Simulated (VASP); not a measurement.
Input of a VASP 6.6.1 run:

The input POSCAR:

```
LiMg
1.0
    3.4713249037      0.0000000000      0.0000000000
    0.0000000000      3.4713249037      0.0000000000
    0.0000000000      0.0000000000      3.4713249037
Li Mg
1 1
Direct
    0.0000000000      0.0000000000      0.0000000000
    0.5000000000      0.5000000000      0.5000000000
```

File INCAR.step1:

```
PREC     = Accurate       # precision mode
ENCUT    = 520            # plane-wave cutoff, eV
ISMEAR   = -1             # smearing method
SIGMA    = 0.15           # smearing width, eV
LREAL    = False          # projectors in reciprocal space
LASPH    = True           # aspherical terms in the spheres
NELM     = 60             # most SCF steps
NBANDS   = 10             # bands
GGA      = PE             # functional
ALGO     = Normal         # electronic algorithm
EDIFF    = 1E-4           # SCF threshold, eV
LWAVE    = True           # write WAVECAR
LCHARG   = False          # write CHGCAR
```

File INCAR.step2:

```
PREC     = Accurate       # precision mode
ENCUT    = 520            # plane-wave cutoff, eV
EDIFF    = 1E-7           # SCF threshold, eV
ISMEAR   = -1             # smearing method
SIGMA    = 0.15           # smearing width, eV
LREAL    = False          # projectors in reciprocal space
LASPH    = True           # aspherical terms in the spheres
NELM     = 60             # most SCF steps
ALGO     = Normal         # electronic algorithm
ISIF     = 2              # what is computed and relaxed
LWAVE    = False          # write WAVECAR
LCHARG   = False          # write CHGCAR
METAGGA  = R2SCAN         # meta-GGA
LMIXTAU  = True         
NBANDS   = 10             # bands
ISTART   = 1
```

KPOINTS

```
Automatic mesh
0
Gamma
  7 7 7
```

Potentials or basis: VASP PAW PBE potentials, release 64 (Li_sv, Mg).

Launch:

```bash
$ cat potpaw_PBE.64/Li_sv/POTCAR potpaw_PBE.64/Mg/POTCAR > POTCAR
$ cp INCAR.step1 INCAR
$ mpirun -np 1 vasp_std > vasp.out
$ cp INCAR.step2 INCAR
$ mpirun -np 1 vasp_std > vasp.out
```

Task: What does it give for the band gap on the k mesh?

Result: None (metal or under the smearing width).

The r2SCAN single point behind this (2 atoms in its input) took 65 s (wall time) on one MPI rank of Intel Xeon Platinum 8259CL (Skylake/Cascade Lake). The host was shared with other jobs.
